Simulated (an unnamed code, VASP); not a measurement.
# HfN in two plane-wave programs

Aim: how closely do two programs agree when they are given the same cell, functional and k mesh? The structure shown is the end of the unnamed-code relaxation below.

Program: the unnamed code. Level of theory: plane waves, with VASP 6.6.1 beside it; PBEsol. Results are calculated unless marked as measured.

## (1) Set-up

Symmetry: Immm, No. 71, orthorhombic system. Conventional cell: a = 3.168 Å, b = 3.215 Å, c = 4.497 Å, α = 90.00°, β = 90.00°, γ = 90.00°. Nearest to N lie 6 Hf at 2.25 to 2.26 Å. Nearest to Hf lie 6 N at 2.25 to 2.26 Å. Farther neighbours and most contacts between anions are not listed.

Structure file:

```cif
data_structure
_symmetry_space_group_name_H-M 'Immm'
_symmetry_Int_Tables_number 71
_cell_length_a 3.1682
_cell_length_b 3.2150
_cell_length_c 4.4974
_cell_angle_alpha 90.000
_cell_angle_beta 90.000
_cell_angle_gamma 90.000
_cell_volume 45.81
loop_
_atom_site_label
_atom_site_type_symbol
_atom_site_symmetry_multiplicity
_atom_site_Wyckoff_symbol
_atom_site_fract_x
_atom_site_fract_y
_atom_site_fract_z
_atom_site_occupancy
N1 N 2 c 0.00000 0.00000 0.50000 1
Hf1 Hf 2 a 0.00000 0.00000 0.00000 1
```

## (2) the unnamed code: relaxation, PBEsol

The unnamed code runs on its PAW soft_1 files.

This run makes the geometry at which the two programs are then compared.

input.yaml

```yaml
crystal:
  lattice:
    - [0.0112540725, 2.2620685675, 2.250814495]
    - [2.2620685675, 0.0112540725, 2.250814495]
    - [2.27332264, 2.27332264, 0.0]
  atoms:
    - { symbol: "N", position: [0.5, 0.5, 0.5] }
    - { symbol: Hf, position: [0.0, 0.0, 0.0] }
  conventional_axes: [[0, 0, 1], [1, -1, 0], [1, 1, -1]]
kpoints:
  mp_grid: { grid: [16, 16, 16] }
hamiltonian:
  xc: pbesol
  pseudopotentials: { kind: paw, paw: { folder: soft_1 }, xc_functional: pbe }
scf:
  occupations: { method: methfessel_paxton, width: 0.2 }
output:
  forces: true
  stress: true
  eigenvalues: true
relax:
  adjacent_minimum: "off"
  f_tol: 0.001
  max_steps: 60
  cell: { stress_tol: 0.01, fix: [a, angles] }
```

Started as:

```bash
dft run input.yaml --threads 4 --pin off --max-ram 10240MiB --backend cpu --events-out ev --progress --plain --runs-dir out
```

Numbers of over 12 decimals in the logs are rounded to 6 here.

What it wrote:

```text
Engine: dft, x86_64-unknown-linux-gnu
Pseudopotentials: kind: paw
Pseudopotential: N, paw, valence charge 5, recommended cutoff 420 eV (normal), soft_1/N.paw
Pseudopotential: Hf, paw, valence charge 26, recommended cutoff 420 eV (normal), soft_1/Hf.paw
Functional definition: PBEsol
  exchange = pbesol_x
  correlation = pbesol_c
Crystal: 2 atoms, lattice volume = 23.034 Å³
Basis set: ecut = 420 eV, 459 PW (Γ), exchange–correlation on 48×48×48 points (8 copies of the dense FFT grid, shifted against one another)
Bands: 20, of which v1, the nominal top of the filled ones, is band 16 counted from 1 (15 counted from 0)
Symmetry: 8 space group operations
Space group: Immm (ITA 71), of the structure as read, at distance tolerance 2.8e-5 Å
k-points: 621 of 4096
Non-local potential: N, projectors of the file, l = 0: 2, l = 1: 2, l = 2: 1
Non-local potential: Hf, projectors of the file, l = 0: 3, l = 1: 2, l = 2: 2, l = 3: 3
PAW form: soft (Blöchl's): semilocal exchange-correlation on the pseudo side does not see the compensation charge
PAW frozen core: N, regenerated for the run's functional, and the local potential with it (the file was generated under x = pbe(κ = 0.804, μ = 0.219515), c = pbe(β = 0.066725))
PAW frozen core: Hf, regenerated for the run's functional, and the local potential with it (the file was generated under x = pbe(κ = 0.804, μ = 0.219515), c = pbe(β = 0.066725))
PAW one-centre angular grid: N, 110 points (default); XC on 64 Gauss nodes
PAW one-centre angular grid: Hf, 590 points (default); XC on 64 Gauss nodes
Initial density: superposition of atomic densities (chi_scale 0.1, normalization cell, long waves kept (reshape's long-wave potential 0.00 eV rms))
Initial wavefunctions: pseudopotential atomic-orbital guess
Functional: x = pbesol(κ = 0.804, μ = 0.123457), c = pbesol(β = 0.046)
SCF iter   1: F=—  HF=-15981.044791 eV  |F-HF|=—  |Δ(HF+E_count)|=         —  Δρ=4.63e-2  dr2=2.45e-1  ethr=3.10e-3  ⟨swp⟩=4.8  Hψ=52666  notcnv=0
preconditioner: auto → Kerker (q_TF=auto, 2.867 Å⁻¹)  [metal: Δε(μ)=0.012 eV  Ē_g=19.047 eV  σ=0.200 eV  W_gap=0.05  n_scr=14 (ndim 8)  ℏωp=41.7 eV  f_vac=0.000  D(μ)=0.56/eV (n_scr^D=0)]
SCF iter   2: F=—  HF=-15981.028312 eV  |F-HF|=—  |Δ(HF+E_count)|=   1.65e-2  S|Δr|=    0.00e0  Δρ=2.84e-2  dr2=7.86e-2  ethr=7.89e-4  ⟨swp⟩=1.3  Hψ=17592  notcnv=0
SCF iter   3: F=—  HF=-15981.020881 eV  |F-HF|=—  |Δ(HF+E_count)|=   7.43e-3  S|Δr|=    0.00e0  Δρ=5.47e-3  dr2=7.06e-3  ethr=2.53e-4  ⟨swp⟩=1.0  Hψ=12279  notcnv=0
SCF iter   4: F=—  HF=-15981.019632 eV  |F-HF|=—  |Δ(HF+E_count)|=   1.25e-3  S|Δr|=    0.00e0  Δρ=1.47e-3  dr2=2.77e-4  ethr=2.28e-5  ⟨swp⟩=2.0  Hψ=13986  notcnv=0
SCF iter   5: F=—  HF=-15981.019772 eV  |F-HF|=—  |Δ(HF+E_count)|=   1.40e-4  S|Δr|=    0.00e0  Δρ=7.22e-4  dr2=7.17e-5  ethr=8.92e-7  ⟨swp⟩=2.3  Hψ=22614  notcnv=0
SCF iter   6: F=—  HF=-15981.019687 eV  |F-HF|=—  |Δ(HF+E_count)|=   8.47e-5  S|Δr|=    0.00e0  Δρ=2.29e-4  dr2=7.04e-6  ethr=2.31e-7  ⟨swp⟩=2.5  Hψ=22700  notcnv=0
SCF iter   7: F=—  HF=-15981.019685 eV  |F-HF|=—  |Δ(HF+E_count)|=   1.76e-6  S|Δr|=    0.00e0  Δρ=4.96e-5  dr2=4.42e-7  ethr=2.27e-8  ⟨swp⟩=2.2  Hψ=17873  notcnv=0
SCF iter   8: F=-15981.019685 eV  HF=-15981.019685 eV  |F-HF|=3.71e-8  |Δ(HF+E_count)|=   1.65e-7  S|Δr|=    0.00e0  Δρ=1.22e-5  dr2=3.21e-8  ethr=3.23e-10  ⟨swp⟩=7.9  Hψ=68491  notcnv=0
SCF 1 converged in 8 iterations: F = -15981.019685 eV  dr2 = 3.21e-8
  greatest PAW one-centre occupation: 0.998 electrons in one spin orbital (limit 2), on the Hf atom at site 1 (counted from 0), in its partial waves of l = 0
relax step   1: F+E_penalty+E_count = -15981.01968544 eV  Δ(F+E_penalty+E_count) = +0.000e0 eV  max|allowed force component| = 3.155e-30 eV/Å  Δτ_max = 0.0000 Å  P = -2.751 GPa  Ω = 23.034 Å³  fix = [a, alpha, beta, gamma]  reactions: a -4.797 GPa  (8 SCF iters, dr2 threshold 1.00e-7 eV, accepted)
[...]
relax step   5: F+E_penalty+E_count = -15981.02083997 eV  Δ(F+E_penalty+E_count) = +7.478e-7 eV  max|allowed force component| = 1.104e-29 eV/Å  Δτ_max = 0.0000 Å  P = -1.206 GPa  Ω = 22.906 Å³  energy of the carried Pulay correction = +2.890e-4 eV  fix = [a, alpha, beta, gamma]  reactions: a -3.618 GPa  (4 SCF iters, dr2 threshold 1.44e-9 eV, accepted)
[...]
relax step   6: F+E_penalty+E_count = -15981.02055540 eV  Δ(F+E_penalty+E_count) = +2.846e-4 eV  max|allowed force component| = 7.889e-30 eV/Å  Δτ_max = 0.0000 Å  P = -1.223 GPa  Ω = 22.906 Å³  fix = [a, alpha, beta, gamma]  reactions: a -3.627 GPa  stress off target by 2.80e-2 GPa on what of the cell is left free  SCF on the basis re-selected at this cell (its energy is not comparable with the rows above)  (7 SCF iters)
[...]
relax step   7: F+E_penalty+E_count = -15981.02055896 eV  Δ(F+E_penalty+E_count) = -3.563e-6 eV  max|allowed force component| = 2.524e-29 eV/Å  Δτ_max = 0.0000 Å  P = -1.205 GPa  Ω = 22.905 Å³  energy of the carried Pulay correction = +3.444e-6 eV  fix = [a, alpha, beta, gamma]  reactions: a -3.613 GPa  (3 SCF iters, dr2 threshold 1.96e-9 eV, accepted)
[...]
relax step   8: F+E_penalty+E_count = -15981.02055522 eV  Δ(F+E_penalty+E_count) = +3.740e-6 eV  max|allowed force component| = 1.578e-29 eV/Å  Δτ_max = 0.0000 Å  P = -1.205 GPa  Ω = 22.905 Å³  fix = [a, alpha, beta, gamma]  reactions: a -3.613 GPa  stress off target by 5.01e-4 GPa on what of the cell is left free  SCF on the basis re-selected at this cell (its energy is not comparable with the rows above)  (6 SCF iters)
basis re-selected at this cell: Δ(F+E_penalty+E_count) = +3.740e-6 eV, ΔP = -0.000 GPa vs the last step (what re-selecting the basis moved, of the pressure what is left beyond the Pulay correction that the steps carried, after the strain that the cell walked since its last selection, with what the two solves' SCF thresholds leave and, on support functions, any second-order correction that the steps lacked; it is no m [...]
SCF converged after 6 iterations
Stability not checked: this state was not tested for a lower state beside it, because cold or Methfessel-Paxton smearing, or corrected tetrahedra, fill the levels in a way that the test cannot read (fill_not_monotonic; see scf.lower_state_search)
Free energy (F): -15981.020555 eV
Harris-Foulkes:  -15981.020555 eV  (|F-HF|=3.64e-12)
Internal energy: -15981.020595 eV  (E = F + TS)
E sigma→0 (E₀):  -15981.020565 eV
Entropy (-TS):   0.000040 eV (0.020 meV/atom)
Fermi energy:    22.152844 eV
--- Per-component energies (eV) ---
  E_band       = 130.223810
  E_kinetic    = 539.251273
  E_local      = -5930.825739  (includes V_loc(G=0)·N_el)
  E_nonlocal   = 102.897030
  E_hartree    = 2917.611801
  E_xc         = -324.930615
  E_vxc        = -331.679671  (∫ρ·V_xc dr)
  E_paw        = -7700.854108  (= ΣΔE_a)
  E_vpaw       = -84.643706  (= ΣTr[D̂ρ^β])
  E_aug_tail   = 0.000994  (compensation charges beyond the density's cutoff)
  E_ewald      = -5585.450387
  E_core_change = 1.279155  (= ΣΔE_core)
  E_smearing   = 0.000040  (= −TS)
  E_closure    = 0.000000  (closes the sum)
  Σ components = -15981.020555   (vs F -15981.020555, Δ=0.00e0)
--- Forces (eV/Å), atoms counted from 1 ---
  atom   1  N      0.00000000     0.00000000     0.00000000
  atom   2  Hf     0.00000000    -0.00000000     0.00000000
  max |Σ_I F_I| component: 6.94e-29 eV/Å
--- Stress (GPa, compression-positive) ---
       -1.806854      -1.806352      -0.000000
       -1.806352      -1.806854       0.000000
       -0.000000       0.000000      -0.000117
  P = ⅓ Tr σ = -1.2046 GPa (-12.046 kbar)
--- Band table (eV; the first three rows and the last of 621) ---
  k-point 0: bands = [... 12 lower, 19.2078, 19.2629, 19.2835, 21.6253, 21.7705, 21.8570, 23.9669, 24.0644]
  k-point 1: bands = [... 12 lower, 18.7961, 18.9950, 19.0378, 21.7750, 21.9144, 21.9960, 24.2500, 24.3746]
  k-point 2: bands = [... 12 lower, 17.8632, 18.4152, 18.4714, 22.0550, 22.2457, 22.3571, 24.9814, 25.1766]
  k-point 620: bands = [... 12 lower, 16.7613, 18.2534, 18.4748, 18.5864, 26.2572, 27.7213, 27.7329, 27.8022]
--- Relaxed structure (6 steps of the walk, 6 accepted, 2 SCFs on fresh bases) ---
  F+E_penalty+E_count = -15981.02055522 eV   max|allowed force component| = 1.578e-29 eV/Å   (the final SCF, on the basis selected at the relaxed cell)
  cell:  # Å, volume = 22.9047 Å³
    - [0.016521, 2.256801, 2.248697]
    - [2.256801, 0.016521, 2.248697]
    - [2.27332264, 2.27332264, 0.0]
  atoms:
    - { symbol: N, position: [0.500000, 0.500000, 0.500000] }
    - { symbol: Hf, position: [0, 0, 0] }
```

Elapsed: 21 s, on 4 threads of AMD EPYC 9R14 (Zen 4), shared host; peak memory 0.65 GiB.

## (3) VASP: single point, PBEsol

The same cell, functional, mesh and smearing now go to VASP, with its own data sets.

Lines of VASP's logs that name or quote its potential files are left out.

INCAR

```
SYSTEM = HfN
PREC = Accurate
ENCUT = 600
EDIFF = 1E-06
NELM = 120
ISMEAR = 1
SIGMA = 0.2
LREAL = .FALSE.
ALGO = Normal
GGA = PS
NBANDS = 13
LASPH = .TRUE.
LORBIT = 11
LWAVE = .FALSE.
LCHARG = .FALSE.
ISIF = 2
GGA_COMPAT = .FALSE.
KPAR = 2
```

POSCAR

```
HfN
1.0
    0.0165213530      2.2568012870      2.2486970290
    2.2568012870      0.0165213530      2.2486970290
    2.2733226400      2.2733226400      0.0000000000
N Hf
1 1
Direct
    0.5000000000      0.5000000000      0.5000000000
    0.0000000000      0.0000000000      0.0000000000
```

KPOINTS

```
Automatic mesh
0
Gamma
16 16 16
0 0 0
```

The projector-augmented-wave data sets are N and Hf_pv (PBE family, release 64).

Started as:

```bash
mpirun -np 2 vasp_std
```

What it wrote:

```text
[banner, memory and clock lines left out]
running    2 mpi-ranks, on    1 nodes
 distrk:  each k-point on    1 cores,    2 groups
 distr:  one band on    1 cores,    1 groups

 POSCAR found type information on POSCAR N Hf
 POSCAR found :  2 types and       2 ions
|                                                                             |
|               ----> ADVICE to this user running VASP <----                  |
|                                                                             |
|     You enforced a specific xc type in the INCAR file but a different       |
|     [... a line on the potential file left out ...]
|     I HOPE YOU KNOW WHAT YOU ARE DOING!                                     |
|                                                                             |

 LDA part: xc-table for (Slater+PW92), standard interpolation
 POSCAR, INCAR and KPOINTS ok, starting setup
 FFT: planning ... GRIDC
 FFT: planning ... GRID_SOFT
 FFT: planning ... GRID
 WAVECAR not read
 entering main loop
       N       E                     dE             d eps       ncg     rms          rms(c)
DAV:   1     0.426179157851E+02    0.42618E+02   -0.86334E+03 16154   0.122E+03
DAV:   2    -0.233076299872E+02   -0.65926E+02   -0.61702E+02 21334   0.269E+02
DAV:   3    -0.257065052283E+02   -0.23989E+01   -0.23808E+01 19768   0.432E+01
DAV:   4    -0.257184644089E+02   -0.11959E-01   -0.11953E-01 18050   0.339E+00
DAV:   5    -0.257185567360E+02   -0.92327E-04   -0.92324E-04 19635   0.262E-01    0.509E+01
DAV:   6    -0.230978201446E+02    0.26207E+01   -0.82967E+00 19375   0.232E+01    0.419E+01
DAV:   7    -0.230209484807E+02    0.76872E-01   -0.51513E-01 17775   0.643E+00    0.259E+01
DAV:   8    -0.229988727126E+02    0.22076E-01   -0.11407E-01 19651   0.304E+00    0.587E+00
DAV:   9    -0.229920004761E+02    0.68722E-02   -0.26307E-02 19027   0.129E+00    0.207E+00
DAV:  10    -0.229916478818E+02    0.35259E-03   -0.22952E-03 19543   0.441E-01    0.419E-01
DAV:  11    -0.229915960585E+02    0.51823E-04   -0.15887E-04 18704   0.129E-01    0.548E-02
DAV:  12    -0.229915955132E+02    0.54526E-06   -0.11817E-05 20437   0.303E-02    0.970E-03
DAV:  13    -0.229915952256E+02    0.28768E-06   -0.24720E-07  9503   0.529E-03
   1 F= -.22991595E+02 E0= -.22991624E+02  d E =0.854439E-04
```

From OUTCAR (step 3):

```text
ion  position               nearest neighbor table
   1  0.500  0.500  0.500-   2 2.25   2 2.25   2 2.26   2 2.26   2 2.26   2 2.26
   2  0.000  0.000  0.000-   1 2.25   1 2.25   1 2.26   1 2.26   1 2.26   1 2.26

  LATTYP: Found a body centered orthorhombic cell.
 ALAT       =     3.1682342662
 B/A-ratio  =     1.0147493648
 C/A-ratio  =     1.4195269921

 Subroutine GETGRP returns: Found  8 space group operations
 (whereof  8 operations were pure point group operations)

The static configuration has the point symmetry D_2h.

 Found    621 irreducible k-points:

   k-points           NKPTS =    621   k-points in BZ     NKDIM =    621   number of bands    NBANDS=     13

   dimension x,y,z NGX =    28 NGY =   28 NGZ =   28
   dimension x,y,z NGXF=    56 NGYF=   56 NGZF=   56

   ENCUT  =  600.0 eV  44.10 Ry    6.64 a.u.   6.36  6.36  6.42*2*pi/ulx,y,z

   NELECT =      15.0000    total number of electrons

 k-points in reciprocal lattice and weights: Automatic mesh
   0.00000000  0.00000000  0.00000000       0.000
   0.06250000 -0.00000000  0.00000000       0.001
   0.12500000 -0.00000000  0.00000000       0.001
   0.18750000  0.00000000  0.00000000       0.001
   0.25000000 -0.00000000  0.00000000       0.001
   0.31250000  0.00000000  0.00000000       0.001
   0.37500000  0.00000000  0.00000000       0.001
   0.43750000  0.00000000  0.00000000       0.001
   0.50000000 -0.00000000  0.00000000       0.000
[...]
0.25000000  0.25000000  0.50000000       0.000
  -0.25000000  0.25000000  0.50000000       0.000

 average (electrostatic) potential at core
       1 -61.6190       2 -34.3797

 E-fermi :   8.2512

 k-point     1 :       0.0000    0.0000    0.0000
  band No.  band energies     occupation
    ...
      6       5.2783      2.00000
      7       5.3009      2.00000
      8       7.7536      2.00244
      9       7.8988      2.03184
     10       7.9855      2.06803
     11      10.1103     -0.00000
     12      10.1920     -0.00000
     13      10.2763     -0.00000

 k-point     2 :       0.0625   -0.0000    0.0000
  band No.  band energies     occupation
    ...
      6       4.9744      2.00000
      7       5.0447      2.00000
      8       7.8953      2.03045
      9       8.0144      2.07038
     10       8.1002      1.95538
     11      10.4192     -0.00000
     12      10.5068     -0.00000
     13      10.5860     -0.00000

 k-point     3 :       0.1250   -0.0000    0.0000
  band No.  band energies     occupation
    ...
      5       3.9647      2.00000
      6       4.4050      2.00000
      7       4.4856      2.00000
      8       8.2132      1.31582
      9       8.2637      0.89502
     10       8.4278     -0.01663
     11      11.1871     -0.00000
     12      11.3224     -0.00000
     13      11.3929     -0.00000

  Total       -0.5900154     -0.5900154     -0.3324961     -0.2632967      0.0000000      0.0000000
  in kB      -41.2714428    -41.2714428    -23.2580218    -18.4175441      0.0000000      0.0000000
  external PRESSURE =     -35.2669692 kB  Pullay stress =       0.0000000 kB

  energy-cutoff  :      600.00
  volume of cell :       22.90
      direct lattice vectors                 reciprocal lattice vectors
     0.016521353  2.256801287  2.248697029    -0.223186394  0.223186394  0.222350985
     2.256801287  0.016521353  2.248697029     0.223186394 -0.223186394  0.222350985
     2.273322640  2.273322640  0.000000000     0.219942384  0.219942384 -0.222350985

 POSITION                                       TOTAL-FORCE (eV/Angst)
 -----------------------------------------------------------------------------------
      2.27332      2.27332      2.24870        -0.000000     -0.000000      0.000000
      0.00000      0.00000      0.00000         0.000000      0.000000      0.000000
 -----------------------------------------------------------------------------------
    total drift:                                0.000000      0.000000      0.000000

  FREE ENERGIE OF THE ION-ELECTRON SYSTEM (eV)
  ---------------------------------------------------
  free  energy   TOTEN  =       -22.9915952256 eV

  energy  without entropy=      -22.9916806695  energy(sigma->0) =      -22.99162371

 total charge
# of ion       s       p       d       tot
------------------------------------------
    1        1.224   2.492   0.000   3.716
    2        0.294   6.588   1.784   8.666
--------------------------------------------------
tot          1.519   9.080   1.784  12.383

[... 3 further parts left out ...]
```

The run ends at a pressure of -3.53 GPa.

## (4) Comparison

Known differences besides the potentials themselves: the data sets hold 31 valence electrons in the unnamed code (on its PAW soft_1 files) and 15 in VASP; the cutoff is 420 eV in the unnamed code and 600 eV in VASP; the unnamed code makes its cores anew for this functional, VASP keeps those of its PBE data sets; the unnamed code's pressure holds a Pulay correction, VASP's none. Total energies have different zeros and are not compared.

Both answers:

| quantity | unnamed code | VASP | difference |
| --- | --- | --- | --- |
| pressure (GPa) | -1.20 | -3.53 | +2.32 |

## (5) What the set-up changes

Further runs change the set-up of one program: the unnamed code's method, potentials or start, or VASP's data sets, cutoff or form of LDA. The table gives that difference for each run.

```
                                run  pressure (GPa)
                           as above             2.3
VASP with the data sets N and Hf_sv             1.6
```

## (6) What came out

```yaml
difference_in_pressure_single_point_pbesol: 2.3 GPa
```

In words: The difference in pressure is 2.3 GPa (single point, PBEsol), beyond the 1 GPa picked in this series as the mark of a large difference. The data sets hold unlike numbers of valence electrons (31 in the unnamed code and 15 in VASP), so part of the differences may come from the potentials. Single point, PBEsol, VASP with the data sets N and Hf_sv: the difference in pressure goes from 2.3 to 1.6 GPa. How closely two codes agree says nothing of how well the functional describes the real material.

[Lines on the potential files, build, host, timing and source positions are cut from VASP's logs without a mark.]

[Logs are printed without paths, hosts, clocks, repeated set-up lines and the standing remarks that a program may print on its own settings, such as how far it seeks lower states.]

[Hosts, paths, dates, database ids (printed as entryN), source tags and the programs' standing remarks are cut or masked in the printed files.]

[VASP runs that did not converge can be left out without a line of their own.]
